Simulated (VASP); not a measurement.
# Rb2Te (Fm-3m): band edges, masses and strain

Wanted: where the band edges of Rb2Te lie, how heavy the carriers are and how strain moves the gap. The start is a computed cell from the Materials Project.

Main program and level: VASP 6.6.1; LDA; plane waves and PAW (Rb_sv, Te), in the first sound run; inputs show where later runs differ.

**1. Set-up**

The structure is cubic, space group Fm-3m (No. 225). The conventional cell has a = 8.562 Å, b = 8.562 Å, c = 8.562 Å, α = 90.00°, β = 90.00°, γ = 90.00°. Rb has 4 Te at 3.71 Å nearest. Nearest to Te lie 8 Rb at 3.71 Å. Farther neighbours and most contacts between anions are not listed.

**2. Relaxation of the atoms**

The cell is kept as given; the atoms are relaxed first, so that no residual force shifts the band edges.

INCAR reads:

```
SYSTEM = Rb2Te
PREC = Accurate
ENCUT = 400
EDIFF = 1E-06
NELM = 100
ISMEAR = 0
SIGMA = 0.02
LREAL = .FALSE.
ALGO = Normal
GGA = CA
NBANDS = 18
LORBIT = 11
LWAVE = .FALSE.
LCHARG = .FALSE.
KPAR = 4
IBRION = 2
NSW = 40
ISIF = 2
EDIFFG = -0.005
```

POSCAR reads:

```
Rb2Te
1.0
    0.0000000000      4.2811040000      4.2811040000
    4.2811040000      0.0000000000      4.2811040000
    4.2811040000      4.2811040000      0.0000000000
Rb Te
2 1
Direct
    0.2500000000      0.2500000000      0.2500000000
    0.7500000000      0.7500000000      0.7500000000
    0.0000000000      0.0000000000      0.0000000000
```

KPOINTS reads:

```
Automatic mesh
0
Gamma
6 6 6
0 0 0
```

PAW data sets: Rb_sv and Te (LDA family, release 64).

On the command line:

```console
$ mpirun -np 4 vasp_std
```

Output:

```text
[banner, memory and clock lines left out]
running    4 mpi-ranks, on    1 nodes
 distrk:  each k-point on    1 cores,    4 groups
 distr:  one band on    1 cores,    1 groups

 POSCAR found type information on POSCAR RbTe
 POSCAR found :  2 types and       3 ions
 LDA part: xc-table for (Slater(with rela. corr.)+CA(PZ))
 , standard interpolation
 POSCAR, INCAR and KPOINTS ok, starting setup
 FFT: planning ... GRIDC
 FFT: planning ... GRID_SOFT
 FFT: planning ... GRID
 WAVECAR not read
 entering main loop
       N       E                     dE             d eps       ncg     rms          rms(c)
DAV:   1     0.124916665357E+03    0.12492E+03   -0.83788E+03   576   0.855E+02
DAV:   2     0.267564341720E+01   -0.12224E+03   -0.11950E+03   650   0.195E+02
DAV:   3    -0.947239631691E+01   -0.12148E+02   -0.12117E+02   932   0.577E+01
DAV:   4    -0.975295250857E+01   -0.28056E+00   -0.28042E+00   820   0.878E+00
DAV:   5    -0.976410300034E+01   -0.11150E-01   -0.11150E-01   874   0.124E+00    0.384E+00
DAV:   6    -0.903994431094E+01    0.72416E+00   -0.14542E+00   652   0.397E+00    0.280E+00
DAV:   7    -0.891342329865E+01    0.12652E+00   -0.10127E+00   658   0.288E+00    0.157E+00
DAV:   8    -0.892103384786E+01   -0.76105E-02   -0.19993E-01   624   0.143E+00    0.288E-01
DAV:   9    -0.891404223980E+01    0.69916E-02   -0.45305E-02   642   0.586E-01    0.240E-01
DAV:  10    -0.891485455026E+01   -0.81231E-03   -0.41956E-03   768   0.193E-01    0.850E-02
DAV:  11    -0.891559848795E+01   -0.74394E-03   -0.95984E-04   608   0.148E-01    0.367E-02
DAV:  12    -0.891560253168E+01   -0.40437E-05   -0.11907E-04   798   0.518E-02    0.161E-02
DAV:  13    -0.891562991972E+01   -0.27388E-04   -0.44504E-05   620   0.292E-02    0.118E-02
DAV:  14    -0.891562808061E+01    0.18391E-05   -0.91161E-06   686   0.114E-02    0.700E-03
DAV:  15    -0.891562830869E+01   -0.22807E-06   -0.70479E-07   532   0.435E-03
   1 F= -.89156283E+01 E0= -.89156283E+01  d E =-.891563E+01
 curvature:   0.00 expect dE= 0.000E+00 dE for cont linesearch  0.000E+00
 trial: gam= 0.00000 g(F)=  0.636E-51 g(S)=  0.000E+00 ort = 0.000E+00 (trialstep = 0.100E+01)
 search vector abs. value=  0.100E-09
 reached required accuracy - stopping structural energy minimisation
```

Elapsed: 5 s, on 4 MPI ranks of Intel Xeon 6975P-C (Granite Rapids), shared host; peak memory 0.79 GiB.

The logs omit lines about the potential files and the build; timing stands in the text.

OUTCAR, selected parts (step 2):

```text
ion  position               nearest neighbor table
   1  0.250  0.250  0.250-   3 3.71   3 3.71   3 3.71   3 3.71   2 4.28   2 4.28   2 4.28   2 4.28
                             2 4.28   2 4.28
   2  0.750  0.750  0.750-   3 3.71   3 3.71   3 3.71   3 3.71   1 4.28   1 4.28   1 4.28   1 4.28
                             1 4.28   1 4.28
   3  0.000  0.000  0.000-   1 3.71   2 3.71   2 3.71   2 3.71   2 3.71   1 3.71   1 3.71   1 3.71

  LATTYP: Found a face centered cubic cell.
 ALAT       =     8.5622080000

 Subroutine GETGRP returns: Found 48 space group operations
 (whereof 48 operations were pure point group operations)

The static configuration has the point symmetry O_h .

 Found     16 irreducible k-points:

   k-points           NKPTS =     16   k-points in BZ     NKDIM =     16   number of bands    NBANDS=     18

   dimension x,y,z NGX =    40 NGY =   40 NGZ =   40
   dimension x,y,z NGXF=    80 NGYF=   80 NGZF=   80

   ENCUT  =  400.0 eV  29.40 Ry    5.42 a.u.   9.87  9.87  9.87*2*pi/ulx,y,z

   NELECT =      24.0000    total number of electrons

 k-points in reciprocal lattice and weights: Automatic mesh
   0.00000000  0.00000000  0.00000000       0.005
   0.16666667  0.00000000  0.00000000       0.037
   0.33333333  0.00000000  0.00000000       0.037
   0.50000000  0.00000000  0.00000000       0.019
   0.16666667  0.16666667  0.00000000       0.028
   0.33333333  0.16666667  0.00000000       0.111
   0.50000000  0.16666667  0.00000000       0.111
  -0.33333333  0.16666667  0.00000000       0.111
  -0.16666667  0.16666667  0.00000000       0.056
[...]
-0.33333333  0.33333333  0.16666667       0.111
  -0.33333333  0.50000000  0.16666667       0.056

 average (electrostatic) potential at core
       1 -37.8778       2 -37.8778       3 -93.0415

 E-fermi :  -0.1633

 k-point     1 :       0.0000    0.0000    0.0000
  band No.  band energies     occupation
    ...
      8     -10.6969      2.00000
      9      -8.9123      2.00000
     10      -0.5214      2.00000
     11      -0.5214      2.00000
     12      -0.5214      2.00000
     13       1.3459      0.00000
     14       3.9223      0.00000
     15       3.9223      0.00000
     16       5.8862      0.00000
     17       5.8862      0.00000
    ...

 k-point     2 :       0.1667    0.0000    0.0000
  band No.  band energies     occupation
    ...
      8     -10.7107      2.00000
      9      -8.8587      2.00000
     10      -0.7019      2.00000
     11      -0.4903      2.00000
     12      -0.4903      2.00000
     13       1.8562      0.00000
     14       3.9626      0.00000
     15       3.9626      0.00000
     16       5.2848      0.00000
     17       5.6463      0.00000
    ...

 k-point     3 :       0.3333    0.0000    0.0000
  band No.  band energies     occupation
    ...
      8     -10.7472      2.00000
      9      -8.7605      2.00000
     10      -0.8889      2.00000
     11      -0.4269      2.00000
     12      -0.4269      2.00000
     13       2.7350      0.00000
     14       4.1077      0.00000
     15       4.1077      0.00000
     16       4.2988      0.00000
     17       5.4117      0.00000
    ...

  Total       -1.2090582     -1.2090582     -1.2090582      0.0000000      0.0000000      0.0000000
  in kB      -12.3441290    -12.3441290    -12.3441290      0.0000000      0.0000000      0.0000000
  external PRESSURE =     -12.3441290 kB  Pullay stress =       0.0000000 kB

  energy-cutoff  :      400.00
  volume of cell :      156.93
      direct lattice vectors                 reciprocal lattice vectors
     0.000000000  4.281104000  4.281104000    -0.116792304  0.116792304  0.116792304
     4.281104000  0.000000000  4.281104000     0.116792304 -0.116792304  0.116792304
     4.281104000  4.281104000  0.000000000     0.116792304  0.116792304 -0.116792304

 POSITION                                       TOTAL-FORCE (eV/Angst)
 -----------------------------------------------------------------------------------
      2.14055      2.14055      2.14055        -0.000000     -0.000000     -0.000000
      6.42166      6.42166      6.42166         0.000000     -0.000000      0.000000
      0.00000      0.00000      0.00000         0.000000      0.000000      0.000000
 -----------------------------------------------------------------------------------
    total drift:                                0.000000     -0.000000      0.000000

  FREE ENERGIE OF THE ION-ELECTRON SYSTEM (eV)
  ---------------------------------------------------
  free  energy   TOTEN  =        -8.9156283087 eV

  energy  without entropy=       -8.9156283087  energy(sigma->0) =       -8.91562831

 reached required accuracy - stopping structural energy minimisation

 total charge
# of ion       s       p       d       tot
------------------------------------------
    1        1.947   5.328   0.026   7.301
    2        1.947   5.328   0.026   7.301
    3        1.348   2.075   0.001   3.424
--------------------------------------------------
tot          5.242  12.730   0.054  18.026

[... 3 further parts left out ...]
```

The gap is read on the k-mesh alone, so it is an upper bound where the band edges lie off the mesh. The run keeps the 48 symmetry operations of its start, so it cannot find a distortion of lower symmetry.

The forces vanish from the start, and no atom moves.

Numbers from this step:

```
SCF cycles                     : 15
electrons                      : 24
bands                          : 18
irreducible k-points           : 16
symmetry operations            : 48
free energy (TOTEN)            : -8.916 eV
Fermi energy                   : -0.1633 eV
pressure                       : -1.234 GPa
metallic                       : no
valence top at k               : 0.5, 0.5, 0
conduction bottom at k         : 0, 0, 0
least direct gap at k          : 0, 0, 0
gap on the k-mesh              : 1.662 eV
least direct gap on the k-mesh : 1.867 eV
```

**3. Bands on a dense mesh**

A dense even mesh and a path are solved together, since either alone can miss a band edge.

INCAR: that of step 2 with these lines changed.

```diff
@@ -10,3 +10,3 @@
 GGA = CA
-NBANDS = 18
+NBANDS = 25
 LORBIT = 11
@@ -15,5 +15,2 @@
 KPAR = 4
-IBRION = 2
-NSW = 40
 ISIF = 2
-EDIFFG = -0.005
```

POSCAR is that of step 2.

KPOINTS reads:

```
Automatic mesh
0
Gamma
8 8 8
0 0 0
```

KPOINTS_OPT reads:

```
Line mode
24
Line-mode
Reciprocal
  0.00000000   0.00000000   0.00000000 GAMMA
  0.50000000   0.00000000   0.50000000 X

  0.50000000   0.00000000   0.50000000 X
  0.50000000   0.25000000   0.75000000 W

  0.50000000   0.25000000   0.75000000 W
  0.37500000   0.37500000   0.75000000 K

  0.37500000   0.37500000   0.75000000 K
  0.00000000   0.00000000   0.00000000 GAMMA

  0.00000000   0.00000000   0.00000000 GAMMA
  0.50000000   0.50000000   0.50000000 L

  0.50000000   0.50000000   0.50000000 L
  0.62500000   0.25000000   0.62500000 U

  0.62500000   0.25000000   0.62500000 U
  0.50000000   0.25000000   0.75000000 W

  0.50000000   0.25000000   0.75000000 W
  0.50000000   0.50000000   0.50000000 L

  0.50000000   0.50000000   0.50000000 L
  0.37500000   0.37500000   0.75000000 K

  0.62500000   0.25000000   0.62500000 U
  0.50000000   0.00000000   0.50000000 X
```

On the command line:

```console
$ mpirun -np 4 vasp_std
```

Output:

```text
[... set-up lines as in an earlier step ...]
 entering main loop
       N       E                     dE             d eps       ncg     rms          rms(c)
DAV:   1     0.106113601933E+03    0.10611E+03   -0.80966E+03  1450   0.620E+02
DAV:   2     0.251385787103E+00   -0.10586E+03   -0.10261E+03  1796   0.152E+02
DAV:   3    -0.953338248368E+01   -0.97848E+01   -0.97454E+01  2464   0.388E+01
DAV:   4    -0.975596774334E+01   -0.22259E+00   -0.22246E+00  2004   0.571E+00
DAV:   5    -0.976412501572E+01   -0.81573E-02   -0.81569E-02  2263   0.822E-01    0.384E+00
DAV:   6    -0.904178584428E+01    0.72234E+00   -0.87418E-01  1809   0.286E+00    0.261E+00
DAV:   7    -0.891591421343E+01    0.12587E+00   -0.67850E-01  1799   0.210E+00    0.156E+00
DAV:   8    -0.892721173605E+01   -0.11298E-01   -0.16235E-01  1666   0.103E+00    0.525E-01
DAV:   9    -0.891425076529E+01    0.12961E-01   -0.47995E-02  1655   0.529E-01    0.149E-01
DAV:  10    -0.891528839391E+01   -0.10376E-02   -0.45564E-03  1855   0.196E-01    0.923E-02
DAV:  11    -0.891564071549E+01   -0.35232E-03   -0.11270E-03  1736   0.101E-01    0.387E-02
DAV:  12    -0.891562812186E+01    0.12594E-04   -0.87674E-05  2049   0.316E-02    0.273E-02
DAV:  13    -0.891563885664E+01   -0.10735E-04   -0.21575E-05  1725   0.183E-02    0.117E-02
DAV:  14    -0.891563478953E+01    0.40671E-05   -0.25628E-05  1558   0.130E-02    0.705E-03
DAV:  15    -0.891563459638E+01    0.19316E-06   -0.29768E-06  1481   0.545E-03
   1 F= -.89156346E+01 E0= -.89156346E+01  d E =-.265507E-44
 Start KPOINTS_OPT (optional k-point list driver)
k-point batch [1-29\240]
       N       E                     dE             ncg
DAV:   1    -0.413764877008E+04   -0.12823E+05     1450
DAV:   2    -0.719512823347E+04   -0.30575E+04     1863
DAV:   3    -0.744788852006E+04   -0.25276E+03     2387
DAV:   4    -0.745452459388E+04   -0.66361E+01     2092
DAV:   5    -0.745474411578E+04   -0.21952E+00     2259
DAV:   6    -0.745474650327E+04   -0.23875E-02     2002
DAV:   7    -0.745474655379E+04   -0.50524E-04     2300
DAV:   8    -0.745474655457E+04   -0.77750E-06     1673
[...]
k-point batch [233-240\240]
       N       E                     dE             ncg
DAV:   1     0.951239267015E+04   -0.50988E+04      400
DAV:   2     0.862471864044E+04   -0.88767E+03      497
DAV:   3     0.855580979734E+04   -0.68909E+02      660
DAV:   4     0.855410279445E+04   -0.17070E+01      568
DAV:   5     0.855404622279E+04   -0.56572E-01      631
DAV:   6     0.855404560115E+04   -0.62164E-03      576
DAV:   7     0.855404558975E+04   -0.11405E-04      632
DAV:   8     0.855404558956E+04   -0.18611E-06      512
```

Run time: 50 s. Hardware: 4 MPI ranks; peak memory 1.1 GiB.

OUTCAR, selected parts (step 3):

```text
The static configuration has the point symmetry O_h .

 Found     29 irreducible k-points:

   k-points           NKPTS =     29   k-points in BZ     NKDIM =     29   number of bands    NBANDS=     25

   NELECT =      24.0000    total number of electrons

 E-fermi :  -0.1222

 k-point     1 :       0.0000    0.0000    0.0000
  band No.  band energies     occupation
    ...
      8     -10.6967      2.00000
      9      -8.9126      2.00000
     10      -0.5215      2.00000
     11      -0.5215      2.00000
     12      -0.5215      2.00000
     13       1.3460      0.00000
     14       3.9224      0.00000
     15       3.9224      0.00000
     16       5.8863      0.00000
     17       5.8863      0.00000
    ...

 k-point     2 :       0.1250    0.0000    0.0000
  band No.  band energies     occupation
    ...
      8     -10.7046      2.00000
      9      -8.8808      2.00000
     10      -0.6383      2.00000
     11      -0.5033      2.00000
     12      -0.5033      2.00000
     13       1.6541      0.00000
     14       3.9438      0.00000
     15       3.9438      0.00000
     16       5.4917      0.00000
     17       5.8526      0.00000
    ...

  Total       -1.2082228     -1.2082228     -1.2082228      0.0000000     -0.0000000      0.0000000
  in kB      -12.3355997    -12.3355997    -12.3355997      0.0000000     -0.0000000      0.0000000
  external PRESSURE =     -12.3355997 kB  Pullay stress =       0.0000000 kB

 POSITION                                       TOTAL-FORCE (eV/Angst)
 -----------------------------------------------------------------------------------
      2.14055      2.14055      2.14055         0.000000     -0.000000      0.000000
      6.42166      6.42166      6.42166        -0.000000      0.000000     -0.000000
      0.00000      0.00000      0.00000        -0.000000     -0.000000     -0.000000
 -----------------------------------------------------------------------------------
    total drift:                                0.000000     -0.000000      0.000000

  FREE ENERGIE OF THE ION-ELECTRON SYSTEM (eV)
  ---------------------------------------------------
  free  energy   TOTEN  =        -8.9156345964 eV

  energy  without entropy=       -8.9156345964  energy(sigma->0) =       -8.91563460

[... 7 parts as in an earlier step ...]

[... 6 further parts left out ...]
```

Numbers from this step:

| Property | Result |
| --- | --- |
| bands | 25 |
| irreducible k-points | 29 |
| Fermi energy | -0.1222 eV |
| least gap on mesh and path | 1.662 eV |
| least direct gap on mesh and path | 1.868 eV |

The electronic bands at the labelled points (eV, zero at the valence-band top; v1 is the highest filled band, c1 the lowest empty one):

| point | v4 | v3 | v2 | v1 | c1 | c2 | c3 | c4 |
| --- | --- | --- | --- | --- | --- | --- | --- | --- |
| Γ | -8.60 | -0.21 | -0.21 | -0.21 | 1.66 | 4.24 | 4.24 | 6.20 |
| 0.48 of the way | -8.47 | -0.60 | -0.11 | -0.11 | 2.86 | 3.86 | 4.58 | 4.89 |
| X | -8.36 | -0.80 | 0.00 | 0.00 | 2.84 | 3.77 | 5.18 | 5.42 |
| 0.48 of the way | -8.36 | -0.70 | -0.12 | 0.00 | 2.91 | 3.92 | 4.98 | 5.40 |
| W | -8.36 | -0.42 | -0.42 | -0.01 | 3.01 | 4.38 | 4.38 | 5.26 |
| 0.48 of the way | -8.36 | -0.55 | -0.29 | -0.01 | 3.01 | 4.14 | 4.68 | 5.26 |
| K | -8.36 | -0.60 | -0.22 | -0.02 | 3.02 | 4.02 | 4.97 | 5.27 |
| 0.48 of the way | -8.45 | -0.53 | -0.17 | -0.12 | 3.05 | 4.14 | 4.36 | 5.14 |
| Γ | -8.60 | -0.21 | -0.21 | -0.21 | 1.66 | 4.24 | 4.24 | 6.20 |
| 0.48 of the way | -8.50 | -0.49 | -0.15 | -0.15 | 2.57 | 4.33 | 4.33 | 5.19 |
| L | -8.40 | -0.62 | -0.08 | -0.08 | 3.55 | 3.94 | 4.54 | 4.54 |
| 0.48 of the way | -8.38 | -0.55 | -0.21 | -0.06 | 3.44 | 3.89 | 4.72 | 4.72 |
| U | -8.36 | -0.60 | -0.22 | -0.02 | 3.02 | 4.02 | 4.97 | 5.27 |
| 0.52 of the way | -8.36 | -0.55 | -0.29 | -0.01 | 3.01 | 4.14 | 4.68 | 5.26 |
| W | -8.36 | -0.42 | -0.42 | -0.01 | 3.01 | 4.38 | 4.38 | 5.26 |
| 0.52 of the way | -8.38 | -0.53 | -0.25 | -0.05 | 3.36 | 3.99 | 4.66 | 4.78 |
| L | -8.40 | -0.62 | -0.08 | -0.08 | 3.55 | 3.94 | 4.54 | 4.54 |
| 0.48 of the way | -8.38 | -0.55 | -0.21 | -0.06 | 3.44 | 3.89 | 4.72 | 4.72 |
| K | -8.36 | -0.60 | -0.22 | -0.02 | 3.02 | 4.02 | 4.97 | 5.27 |
| jump to U | -8.36 | -0.60 | -0.22 | -0.02 | 3.02 | 4.02 | 4.97 | 5.27 |
| 0.48 of the way | -8.36 | -0.74 | -0.07 | -0.01 | 2.89 | 3.85 | 5.21 | 5.23 |
| X | -8.36 | -0.80 | 0.00 | 0.00 | 2.84 | 3.77 | 5.18 | 5.42 |

Of the projections kept (Rb, Te), the largest for each band there; the rest of the weight can lie on other orbitals:

| point | v4 | v3 | v2 | v1 | c1 | c2 | c3 | c4 |
| --- | --- | --- | --- | --- | --- | --- | --- | --- |
| Γ | Te 0.99 | Te 0.93 | Te 0.93 | Te 0.93 | Te 0.52 | Rb 0.90 | Rb 0.90 | Rb 0.62 |
| X | Te 0.89 | Te 0.90 | Te 0.91 | Te 0.91 | Rb 0.90 | Rb 0.88 | Rb 1.00 | Te 0.71 |
| W | Te 0.89 | Te 0.90 | Te 0.90 | Te 0.90 | Rb 0.82 | Rb 0.63 | Rb 0.63 | Rb 0.85 |
| K | Te 0.89 | Te 0.90 | Te 0.89 | Te 0.91 | Rb 0.80 | Rb 0.71 | Te 0.56 | Rb 0.86 |
| Γ | Te 0.99 | Te 0.93 | Te 0.93 | Te 0.93 | Te 0.52 | Rb 0.90 | Rb 0.90 | Rb 0.62 |
| L | Te 0.90 | Te 0.87 | Te 0.92 | Te 0.92 | Rb 0.67 | Te 0.62 | Rb 0.87 | Rb 0.87 |

At this level the gap is 1.66 eV.

The path shows an indirect gap of 1.66 eV (valence top at X, conduction bottom at Γ). The least direct gap is 1.87 eV.

(Continued in part 2 of 9.)

[Lines on the potential files, build, host, timing and source positions are cut from VASP's logs without a mark.]

[Logs are printed without paths, hosts, clocks, repeated set-up lines and the standing remarks that a program may print on its own settings, such as how far it seeks lower states.]

[Hosts, paths, dates, database ids (printed as entryN), source tags and the programs' standing remarks are cut or masked in the printed files.]

[In band tables of VASP the shares of atoms and orbitals are scaled to a sum of 1 inside the atoms' spheres.]

[Gaps and slopes under strain along one axis are those of the sampled path and mesh points; where strain splits equal valleys, another of them can be the edge.]
